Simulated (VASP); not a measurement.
# LaPb3 (Pm-3m) in VASP: single point with PBEsol+D3(BJ)

Aim: the single point of LaPb3 with PBEsol+D3(BJ).

All numbers are computed with VASP 6.6.1; they aren't measurements. Logs are shortened: lines on timing, memory, paths and dates and some standing lists are left out, and cuts for length are marked.

## 1. The cell of the first run

Symmetry: Pm-3m, No. 221, cubic system. Conventional cell: a = 4.803 Å, b = 4.803 Å, c = 4.803 Å, α = 90.00°, β = 90.00°, γ = 90.00°. La (site symmetry m-3m) has 12 Pb at 3.40 Å within 4.5 Å. Pb (site symmetry 4/mmm) has 4 La at 3.40 Å and 8 Pb at 3.40 Å within 4.5 Å.

## 2. Single point, PBEsol+D3(BJ)

Contents of INCAR:

```
PREC = Accurate
ENCUT = 500
EDIFF = 1E-6
ISMEAR = -1
SIGMA = 0.15
LREAL = F
LASPH = T
NELM = 200
ALGO = Normal
ISIF = 2
LWAVE = F
LCHARG = T
GGA = PS
IVDW = 12
LELF = T
LVHAR = T
NBANDS = 34
GGA_COMPAT = F
LMAXMIX = 6
```

Contents of KPOINTS:

```
Automatic mesh
0
Gamma
  5 5 5
```

Contents of POSCAR:

```
LaPb3
1.0
    4.8026917456      0.0000000000      0.0000000000
    0.0000000000      4.8026917456      0.0000000000
    0.0000000000      0.0000000000      4.8026917456
La Pb
1 3
Direct
    0.0000000000      0.0000000000      0.0000000000
    0.0000000000      0.5000000000      0.5000000000
    0.5000000000      0.0000000000      0.5000000000
    0.5000000000      0.5000000000      0.0000000000
```

Potentials or basis: VASP PAW PBE potentials, release 64 (La, Pb_d).

The run is started by

```console
$ cat potpaw_PBE.64/La/POTCAR potpaw_PBE.64/Pb_d/POTCAR > POTCAR
$ mpirun -np 1 vasp_std > vasp.out
```

OUTCAR:

```text
PREC = Accurate
   ENCUT = 500
   EDIFF = 1E-6
   ISMEAR = -1
   LREAL = F
   LASPH = T
   NELM = 200
   ISIF = 2
   GGA = PS
   IVDW = 12
 IVDW          = 12

 ion  position               nearest neighbor table
   1  0.000  0.000  0.000-   2 3.40   3 3.40   4 3.40   2 3.40   3 3.40   2 3.40   4 3.40   2 3.40
                             3 3.40   4 3.40   3 3.40   4 3.40
   2  0.000  0.500  0.500-   1 3.40   3 3.40   4 3.40   1 3.40   4 3.40   1 3.40   3 3.40   1 3.40
                             3 3.40   4 3.40   4 3.40   3 3.40
   3  0.500  0.000  0.500-   1 3.40   2 3.40   4 3.40   1 3.40   4 3.40   2 3.40   4 3.40   4 3.40
                             1 3.40   2 3.40   1 3.40   2 3.40
   4  0.500  0.500  0.000-   1 3.40   2 3.40   3 3.40   2 3.40   3 3.40   1 3.40   3 3.40   3 3.40
                             1 3.40   2 3.40   2 3.40   1 3.40

  LATTYP: Found a simple cubic cell.
 ALAT       =     4.8026917456

  Lattice vectors:

 A1 = (   4.8026917456,   0.0000000000,   0.0000000000)
 A2 = (   0.0000000000,   4.8026917456,   0.0000000000)
 A3 = (   0.0000000000,   0.0000000000,   4.8026917456)

Analysis of symmetry for initial positions (statically):
=====================================================================
 Subroutine PRICEL returns:
 Original cell was already a primitive cell.

 Routine SETGRP: Setting up the symmetry group for a
 simple cubic supercell.

 Subroutine GETGRP returns: Found 48 space group operations
 (whereof 48 operations were pure point group operations)
 out of a pool of 48 trial point group operations.

The static configuration has the point symmetry O_h .

Analysis of symmetry for dynamics (positions and initial velocities):
=====================================================================
 Subroutine PRICEL returns:
 Original cell was already a primitive cell.

 Routine SETGRP: Setting up the symmetry group for a
 simple cubic supercell.

 Subroutine GETGRP returns: Found 48 space group operations
 (whereof 48 operations were pure point group operations)
 out of a pool of 48 trial point group operations.

The dynamic configuration has the point symmetry O_h .

 Subroutine INISYM returns: Found 48 space group operations
 (whereof 48 operations are pure point group operations),
 and found     1 'primitive' translations

----------------------------------------------------------------------------------------

[... 79 lines left out ...]
   ENCUT  =  500.0 eV  36.75 Ry    6.06 a.u.   8.76  8.76  8.76*2*pi/ulx,y,z
   NELM   =    200;   NELMIN=  2; NELMDL= -5     # of ELM steps
   EDIFF  = 0.1E-05   stopping-criterion for ELM
   LREAL  =      F    real-space projection
   EDIFFG = 0.1E-04   stopping-criterion for IOM
   NSW    =      0    number of steps for IOM
   IBRION =     -1    ionic relax: 0-MD 1-quasi-New 2-CG
   NFREE  =      0    steps in history (QN), initial steepest desc. (CG)
   ISIF   =      2    stress and relaxation
   ISYM   =      2    0-nonsym 1-usesym 2-fastsym
   POTIM  = 0.5000    time-step for ionic-motion
   TEBEG  =    0.0;   TEEND  =   0.0 temperature during run
   PSTRESS=    0.0 pullay stress
   NELECT =      53.0000    total number of electrons
   NUPDOWN=      -1.0000    fix difference up-down
   EMIN   =  10.00;   EMAX   =-10.00  energy-range for DOS
   EFERMI =   0.00;   METHOD = LEGACY
   ISMEAR =    -1;   SIGMA  =   0.15  broadening in eV -4-tet -1-fermi 0-gaus
   EFERMI_NEDOS =   21; number of points for ismear=-14 and -15
   IALGO  =     38    algorithm
   IMIX   =      4    mixing-type and parameters
     AMIX     =   0.40;   BMIX     =  1.00
     AMIX_MAG =   1.60;   BMIX_MAG =  1.00
  volume/ion in A,a.u.               =      27.69       186.89
  Fermi-wavevector in a.u.,A,eV,Ry     =   1.280409  2.419622 22.306036  1.639447
  Thomas-Fermi vector in A             =   2.412839
   LORBIT       =      0    0 simple, 1 ext, 2 COOP (PROOUT), +10 PAW based schemes
   GGA     = PS    functional components
   LHFCALC =     F    Hartree Fock is set to
   AEXX    =    0.0000 exact exchange contribution
   IVDW    =    12    specifies the selected vdW correction
   LEPSILON=     F    determine dielectric tensor
   LRPA    =     F    only Hartree local field effects (RPA)
 non-spin polarized calculation
  energy-cutoff  :      500.00
  volume of cell :      110.78
 maximum number of plane-waves:      2826
 NGX is ok and might be reduce to    36
   NGX = 17   NGY = 17   NGZ = 17

 number of electron      53.0000022 magnetization

 Free energy of the ion-electron system (eV)
  ---------------------------------------------------
  ext. energy  EPLUGINS =         0.00000000
  ---------------------------------------------------
  free energy    TOTEN  =       -19.30957150 eV

  energy without entropy =      -19.18063717  energy(sigma->0) =      -19.24510434

 E-fermi :   8.8193     XC(G=0): -10.8322

 val. band max:        8.6030990271   @ k =   0.2000   0.2000   0.0000
 cond. band min:       9.0318535263   @ k =   0.4000   0.0000   0.0000
 fundamental gap:      0.4287544992
 Fermi energy:         8.8193134990

 k-point     1 :       0.0000    0.0000    0.0000
  band No.  band energies     occupation
      1     -23.9087      2.00000
      2      -8.1592      2.00000
      3      -8.1592      2.00000
      4      -8.1592      2.00000
      5      -8.1393      2.00000
      6      -7.9769      2.00000
[... 359 lines left out ...]
     33      11.0151      0.00000
     34      11.7099      0.00000

------------------------ aborting loop because EDIFF is reached ----------------------------------------

 Edisp (eV)   -2.11964

 E8    (eV) :    -1.5790

  FORCE on cell =-STRESS in cart. coord.  units (eV):
  Direction    XX          YY          ZZ          XY          YZ          ZX
  --------------------------------------------------------------------------------------
  -------------------------------------------------------------------------------------
  Total      -0.04480    -0.04480    -0.04480    -0.00000     0.00000    -0.00000
  in kB      -0.64791    -0.64791    -0.64791    -0.00000     0.00000    -0.00000
  external pressure =       -0.65 kB  Pullay stress =        0.00 kB

 VOLUME and BASIS-vectors are now :
 -----------------------------------------------------------------------------
  energy-cutoff  :      500.00
  volume of cell :      110.78
      direct lattice vectors                 reciprocal lattice vectors
     4.802691746  0.000000000  0.000000000     0.208216570  0.000000000  0.000000000
     0.000000000  4.802691746  0.000000000     0.000000000  0.208216570  0.000000000
     0.000000000  0.000000000  4.802691746     0.000000000  0.000000000  0.208216570

 POSITION                                       TOTAL-FORCE (eV/Angst)
 -----------------------------------------------------------------------------------
      0.00000      0.00000      0.00000         0.000000      0.000000      0.000000
      0.00000      2.40135      2.40135         0.000000      0.000000      0.000000
      2.40135      0.00000      2.40135         0.000000      0.000000      0.000000
      2.40135      2.40135      0.00000         0.000000      0.000000      0.000000
 -----------------------------------------------------------------------------------
    total drift:                                0.000000      0.000000      0.000000

  FREE ENERGIE OF THE ION-ELECTRON SYSTEM (eV)
  ---------------------------------------------------
  free  energy   TOTEN  =       -21.4292099614 eV

  energy  without entropy=      -21.3002756381  energy(sigma->0) =      -21.36474280
```

Wall time 47 s (1 thread of Intel Xeon (Emerald Rapids), shared host); peak memory 0.23 GiB.

What came out:

```
Free energy                : -21.4292 eV
Pressure                   : -0.1 GPa
Band gap on the k mesh     : zero (an odd number of electrons rules out a gap without spin polarisation)
Dispersion energy per atom : -0.530 eV
```

Caveat: the PAW data sets were made with another functional, which shifts forces and pressure a little; spin-orbit coupling is left out, which moves the levels of the heavy elements.

The gap in the log of VASP goes by the Fermi energy; the results here count the filled bands.